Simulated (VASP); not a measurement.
# CsPbBr3 (P1) in VASP: single point with PBEsol

Aim: the single point of CsPbBr3 with PBEsol.

All numbers are computed with VASP 6.6.1; they aren't measurements. Logs are shortened: lines on timing, memory, paths and dates and some standing lists are left out, and cuts for length are marked.

### 1 The cell of the first run

The typed cell holds 20 atoms: a = 10.167 Å, b = 10.167 Å, c = 10.167 Å, α = 109.47°, β = 109.47°, γ = 109.47°.

### 2 Single point, PBEsol

INCAR

```
SYSTEM = CsPbBr3
ALGO     = Normal         ! electronic algorithm
EDIFF    = 1E-7           ! SCF threshold, eV
ENCUT    = 520            ! plane-wave cutoff, eV
GGA      = PS             ! functional
ISIF     = 2              ! what is computed and relaxed
ISMEAR   = -1             ! smearing method
KPAR     = 4            
LASPH    = .True.         ! aspherical terms in the spheres
LCHARG   = .True.         ! write CHGCAR
LREAL    = Auto         
LVHAR    = .True.       
LWAVE    = .False.        ! write WAVECAR
NBANDS   = 104            ! bands
NELM     = 60             ! most SCF steps
PREC     = Accurate       ! precision mode
SIGMA    = 0.02           ! smearing width, eV
```

KPOINTS

```
k-points
0
Gamma
  4 4 4
  0 0 0
```

POSCAR

```
CsPbBr3
1.0
    5.8700000000     -5.8700000000     -5.8700000000
   -5.8700000000      5.8700000000     -5.8700000000
    5.8700000000      5.8700000000      5.8700000000
Pb Cs Br
4 4 12
Direct
    0.4968637363      0.5009573441      0.5074501645
   -0.0042528416      0.0050860623      0.5014981100
    0.0020417138      0.5150736475      0.0110202105
    0.4959930459      0.0033481250     -0.0023631191
    0.4796820891      0.5096073729      0.0062833646
   -0.0154482665     -0.0117891767     -0.0080990205
    0.0099323647      0.5102929984      0.5009956823
    0.4872310650     -0.0003353064      0.4807355517
    0.7393121909      0.7600923776      0.4974168389
    0.2510137683      0.2491925718      0.5142432155
    0.2668139495      0.7554281250      0.0276809831
    0.7388582039      0.2482195886     -0.0187594751
    0.4814419868      0.2414727244      0.2532578113
    0.0010547039      0.7505818243      0.2599583425
    0.0105787409      0.2641114851      0.7762656969
    0.4788556993      0.7311992662      0.7430894489
    0.2580400566      0.4938807558      0.2415578482
    0.7508978707     -0.0048563446      0.2483598536
    0.7400472431      0.4983518337      0.7629354930
    0.2565995869      0.0134544597      0.7686291527
```

Potentials or basis: VASP PAW PBE potentials, release 64 (Pb_d, Cs_sv, Br).

Run with:

```sh
$ cat potpaw_PBE.64/Pb_d/POTCAR potpaw_PBE.64/Cs_sv/POTCAR potpaw_PBE.64/Br/POTCAR > POTCAR
$ mpirun -np 4 vasp_std > vasp.out
```

OUTCAR:

```text
SYSTEM = CsPbBr3
   EDIFF = 1E-7
   ENCUT = 520
   GGA = PS
   ISIF = 2
   ISMEAR = -1
   LASPH = .True.
   LREAL = Auto
   NELM = 60
   PREC = Accurate

 ion  position               nearest neighbor table
   1  0.497  0.501  0.507-  16 2.84  13 2.93  17 2.93  19 2.94  10 2.96   9 3.01
   2  0.996  0.005  0.501-  10 2.86  18 2.87   9 2.92  14 2.95  20 3.05  15 3.05
   3  0.002  0.515  0.011-  14 2.85  11 2.88  19 2.90  15 2.91  12 2.95  17 2.99
   4  0.496  0.003  0.998-  20 2.81  12 2.96  13 2.99  11 2.99  16 3.00  18 3.02
   5  0.480  0.510  0.006-
   6  0.985  0.988  0.992-
   7  0.010  0.510  0.501-
   8  0.487  1.000  0.481-
   9  0.739  0.760  0.497-   2 2.92   1 3.01
  10  0.251  0.249  0.514-   2 2.86   1 2.96
  11  0.267  0.755  0.028-   3 2.88   4 2.99
  12  0.739  0.248  0.981-   3 2.95   4 2.96
  13  0.481  0.241  0.253-   1 2.93   4 2.99
  14  0.001  0.751  0.260-   3 2.85   2 2.95
  15  0.011  0.264  0.776-   3 2.91   2 3.05
  16  0.479  0.731  0.743-   1 2.84   4 3.00
  17  0.258  0.494  0.242-   1 2.93   3 2.99
  18  0.751  0.995  0.248-   2 2.87   4 3.02
  19  0.740  0.498  0.763-   3 2.90   1 2.94
  20  0.257  0.013  0.769-   4 2.81   2 3.05

  LATTYP: Found a body centered cubic cell.
 ALAT       =    11.7400000000

  Lattice vectors:

 A1 = (   5.8700000000,  -5.8700000000,  -5.8700000000)
 A2 = (  -5.8700000000,   5.8700000000,  -5.8700000000)
 A3 = (   5.8700000000,   5.8700000000,   5.8700000000)

Analysis of symmetry for initial positions (statically):
=====================================================================
 Subroutine PRICEL returns:
 Original cell was already a primitive cell.

 Routine SETGRP: Setting up the symmetry group for a
 body centered cubic supercell.

 Subroutine GETGRP returns: Found  1 space group operations
 (whereof  1 operations were pure point group operations)
 out of a pool of 48 trial point group operations.

The static configuration has the point symmetry C_1 .

Analysis of symmetry for dynamics (positions and initial velocities):
=====================================================================
 Subroutine PRICEL returns:
 Original cell was already a primitive cell.

 Routine SETGRP: Setting up the symmetry group for a
 body centered cubic supercell.

 Subroutine GETGRP returns: Found  1 space group operations
 (whereof  1 operations were pure point group operations)
 out of a pool of 48 trial point group operations.

The dynamic configuration has the point symmetry C_1 .

 Subroutine INISYM returns: Found  1 space group operations
 (whereof  1 operations are pure point group operations),
 and found     1 'primitive' translations

----------------------------------------------------------------------------------------

                                     Primitive cell

  volume of cell :     809.0480

  direct lattice vectors                    reciprocal lattice vectors
     5.870000000 -5.870000000 -5.870000000     0.085178876  0.000000000 -0.085178876
    -5.870000000  5.870000000 -5.870000000     0.000000000  0.085178876 -0.085178876
     5.870000000  5.870000000  5.870000000     0.085178876  0.085178876  0.000000000

  length of vectors
    10.167138240 10.167138240 10.167138240     0.120461121  0.120461121  0.120461121

  position of ions in fractional coordinates (direct lattice)
     0.496863736  0.500957344  0.507450164
     0.995747158  0.005086062  0.501498110
     0.002041714  0.515073648  0.011020210
     0.495993046  0.003348125  0.997636881
     0.479682089  0.509607373  0.006283365
     0.984551733  0.988210823  0.991900980
[... 12 lines left out ...]
     0.740047243  0.498351834  0.762935493
     0.256599587  0.013454460  0.768629153

  ion indices of the primitive-cell ions
   primitive index   ion index
                 1           1
                 2           2
                 3           3
                 4           4
                 5           5
                 6           6
[... 12 lines left out ...]
                19          19
                20          20

----------------------------------------------------------------------------------------

 KPOINTS: k-points

Automatic generation of k-mesh.
 Grid dimensions read from file:
 generate k-points for:    4    4    4

 Generating k-lattice:

  Cartesian coordinates                     Fractional coordinates (reciprocal lattice)
     0.021294719  0.000000000 -0.021294719     0.250000000  0.000000000  0.000000000
     0.000000000  0.021294719 -0.021294719     0.000000000  0.250000000  0.000000000
     0.021294719  0.021294719  0.000000000     0.000000000  0.000000000  0.250000000

  Length of vectors
     0.030115280  0.030115280  0.030115280

  Shift w.r.t. Gamma in fractional coordinates (k-lattice)
     0.000000000  0.000000000  0.000000000

 Subroutine IBZKPT returns following result:
 ===========================================

 Found     36 irreducible k-points:

 Following reciprocal coordinates:
            Coordinates               Weight
  0.000000  0.000000  0.000000      1.000000
  0.250000  0.000000  0.000000      2.000000
  0.000000  0.250000  0.000000      2.000000
  0.000000  0.000000  0.250000      2.000000
  0.250000  0.000000 -0.250000      2.000000
  0.250000 -0.250000  0.000000      2.000000
[... 16 lines left out ...]
  0.000000  0.500000 -0.250000      2.000000
 -0.250000  0.500000 -0.250000      2.000000
 [... further k-points ...]
   k-points           NKPTS =     36   k-points in BZ     NKDIM =     36   number of bands    NBANDS=    104
   number of dos      NEDOS =    301   number of ions     NIONS =     20
   total plane-waves  NPLWV = 512000
   dimension x,y,z NGX =    80 NGY =   80 NGZ =   80
   dimension x,y,z NGXF=   160 NGYF=  160 NGZF=  160
   ions per type =               4   4  12
   NGX,Y,Z   is equivalent  to a cutoff of  13.08, 13.08, 13.08 a.u.
   NGXF,Y,Z  is equivalent  to a cutoff of  26.16, 26.16, 26.16 a.u.
 SYSTEM =  CsPbBr3
   PREC   = accura    normal or accurate (medium, high low for compatibility)
   ISTART =      0    job   : 0-new  1-cont  2-samecut
   ICHARG =      2    charge: 1-file 2-atom 10-const
   ISPIN  =      1    spin polarized calculation?
   LNONCOLLINEAR =      F non collinear calculations
   LSORBIT =      F    spin-orbit coupling
   LASPH  =      T    aspherical Exc in radial PAW
   ENCUT  =  520.0 eV  38.22 Ry    6.18 a.u.  18.90 18.90 18.90*2*pi/ulx,y,z
   NELM   =     60;   NELMIN=  2; NELMDL= -5     # of ELM steps
   EDIFF  = 0.1E-06   stopping-criterion for ELM
   LREAL  =      T    real-space projection
   EDIFFG = 0.1E-05   stopping-criterion for IOM
   NSW    =      0    number of steps for IOM
   IBRION =     -1    ionic relax: 0-MD 1-quasi-New 2-CG
   NFREE  =      0    steps in history (QN), initial steepest desc. (CG)
   ISIF   =      2    stress and relaxation
   ISYM   =      2    0-nonsym 1-usesym 2-fastsym
   POTIM  = 0.5000    time-step for ionic-motion
   TEBEG  =    0.0;   TEEND  =   0.0 temperature during run
   PSTRESS=    0.0 pullay stress
   NELECT =     176.0000    total number of electrons
   NUPDOWN=      -1.0000    fix difference up-down
   EMIN   =  10.00;   EMAX   =-10.00  energy-range for DOS
   EFERMI =   0.00;   METHOD = LEGACY
   ISMEAR =    -1;   SIGMA  =   0.02  broadening in eV -4-tet -1-fermi 0-gaus
   EFERMI_NEDOS =   21; number of points for ismear=-14 and -15
   IALGO  =     38    algorithm
   IMIX   =      4    mixing-type and parameters
     AMIX     =   0.40;   BMIX     =  1.00
     AMIX_MAG =   1.60;   BMIX_MAG =  1.00
  volume/ion in A,a.u.               =      40.45       272.99
  Fermi-wavevector in a.u.,A,eV,Ry     =   0.984587  1.860600 13.189657  0.969412
  Thomas-Fermi vector in A             =   2.115831
   LORBIT       =      0    0 simple, 1 ext, 2 COOP (PROOUT), +10 PAW based schemes
   GGA     = PS    functional components
   LHFCALC =     F    Hartree Fock is set to
   AEXX    =    0.0000 exact exchange contribution
   IVDW    =     0    specifies the selected vdW correction
   LEPSILON=     F    determine dielectric tensor
   LRPA    =     F    only Hartree local field effects (RPA)
 non-spin polarized calculation
  energy-cutoff  :      520.00
  volume of cell :      809.05
 maximum number of plane-waves:     21824
 NGX is ok and might be reduce to    80
   NGX = 37   NGY = 37   NGZ = 37

 number of electron     175.9999997 magnetization

 Free energy of the ion-electron system (eV)
  ---------------------------------------------------
  ext. energy  EPLUGINS =         0.00000000
  ---------------------------------------------------
  free energy    TOTEN  =       -67.06372431 eV

  energy without entropy =      -67.06372431  energy(sigma->0) =      -67.06372431

 E-fermi :   1.5635     XC(G=0):  -7.8098

 val. band max:        1.1438672983   @ k =   0.5000   0.5000   0.5000
 cond. band min:       2.6527316198   @ k =   0.5000   0.5000   0.5000
 fundamental gap:      1.5088643216
 Fermi energy:         1.5635499602

 k-point     1 :       0.0000    0.0000    0.0000
  band No.  band energies     occupation
      1     -20.4383      2.00000
      2     -20.2828      2.00000
      3     -20.1525      2.00000
      4     -20.0403      2.00000
      5     -15.6602      2.00000
      6     -15.6344      2.00000
[... 92 lines left out ...]
     99       5.8349      0.00000
    100       5.9424      0.00000

 k-point     2 :       0.2500    0.0000    0.0000
  band No.  band energies     occupation
      1     -20.4383      2.00000
      2     -20.2828      2.00000
      3     -20.1525      2.00000
      4     -20.0403      2.00000
      5     -15.6522      2.00000
      6     -15.6292      2.00000
[... 2255 lines left out ...]
     99       5.5997      0.00000
    100       5.7065      0.00000

 k-point    24 :      -0.2500    0.5000   -0.2500
  band No.  band energies     occupation
      1     -20.4383      2.00000
      2     -20.2828      2.00000
      3     -20.1525      2.00000
      4     -20.0403      2.00000
      5     -15.6400      2.00000
      6     -15.6219      2.00000
[... 92 lines left out ...]
     99       5.5397      0.00000
    100       5.6804      0.00000

 [... further k-points ...]

 [bands above 100 left out]

------------------------ aborting loop because EDIFF is reached ----------------------------------------

  FORCE on cell =-STRESS in cart. coord.  units (eV):
  Direction    XX          YY          ZZ          XY          YZ          ZX
  --------------------------------------------------------------------------------------
  -------------------------------------------------------------------------------------
  Total        0.7896687      0.8147755      0.3933663     -0.0236384      0.0753183     -0.1554673
  in kB        1.5638001      1.6135196      0.7789927     -0.0468117      0.1491546     -0.3078757
  external PRESSURE =       1.3187708 kB  Pullay stress =       0.0000000 kB

 VOLUME and BASIS-vectors are now :
 -----------------------------------------------------------------------------
  energy-cutoff  :      520.00
  volume of cell :      809.05
      direct lattice vectors                 reciprocal lattice vectors
     5.870000000 -5.870000000 -5.870000000     0.085178876  0.000000000 -0.085178876
    -5.870000000  5.870000000 -5.870000000     0.000000000  0.085178876 -0.085178876
     5.870000000  5.870000000  5.870000000     0.085178876  0.085178876  0.000000000

 POSITION                                       TOTAL-FORCE (eV/Angst)
 -----------------------------------------------------------------------------------
      2.95470      3.00276     -2.87848        -0.072397     -0.234734     -0.115358
      8.75897     -2.87139     -2.93110         0.181217      0.234882      0.157611
     -2.94681      3.07619     -2.97078         0.115254     -0.334506      0.240835
      8.74795      2.96430      2.92500         0.228872      0.092333     -0.098955
     -0.13878      0.21254     -5.77025         0.018822     -0.041923      0.022708
      5.80098      5.84394     -5.75766        -0.030081      0.032079     -0.073244
[... 12 lines left out ...]
      5.89718      3.05968     -2.79097        -0.094610      0.009813     -0.135969
      5.93912      3.08459      2.92664        -0.350506     -0.047295      0.112882
 -----------------------------------------------------------------------------------
    total drift:                               -0.020017      0.011988      0.002903

  FREE ENERGIE OF THE ION-ELECTRON SYSTEM (eV)
  ---------------------------------------------------
  free  energy   TOTEN  =       -67.0637243144 eV

  energy  without entropy=      -67.0637243144  energy(sigma->0) =      -67.06372431
```

Wall time 17 min (4 MPI ranks of AMD EPYC 9R45 (Zen 5), shared host); peak memory 2.2 GiB.

What came out:

```
Free energy            : -67.0637 eV
Pressure               : 0.1 GPa
Largest force          : 0.441 eV/Å
Band gap on the k mesh : 1.51 eV
```

Forces on the atoms (eV/Å):
```
Pb  -0.072 -0.235 -0.115
Pb   0.181  0.235  0.158
Pb   0.115 -0.335  0.241
Pb   0.229  0.092 -0.099
Cs   0.019 -0.042  0.023
Cs  -0.030  0.032 -0.073
Cs   0.002 -0.022  0.000
Cs   0.052  0.040 -0.020
Br   0.080  0.009  0.247
Br  -0.054 -0.007 -0.293
Br  -0.099 -0.003 -0.289
Br   0.112  0.025  0.244
Br   0.078 -0.288 -0.022
Br   0.075  0.394  0.014
Br  -0.078 -0.432 -0.042
Br  -0.036  0.437  0.017
Br  -0.037  0.125  0.110
Br  -0.091  0.012 -0.078
Br  -0.095  0.010 -0.136
Br  -0.351 -0.047  0.113
```

Caveat: the PAW data sets were made with another functional, which shifts forces and pressure a little; spin-orbit coupling is left out, which moves the levels of the heavy elements.
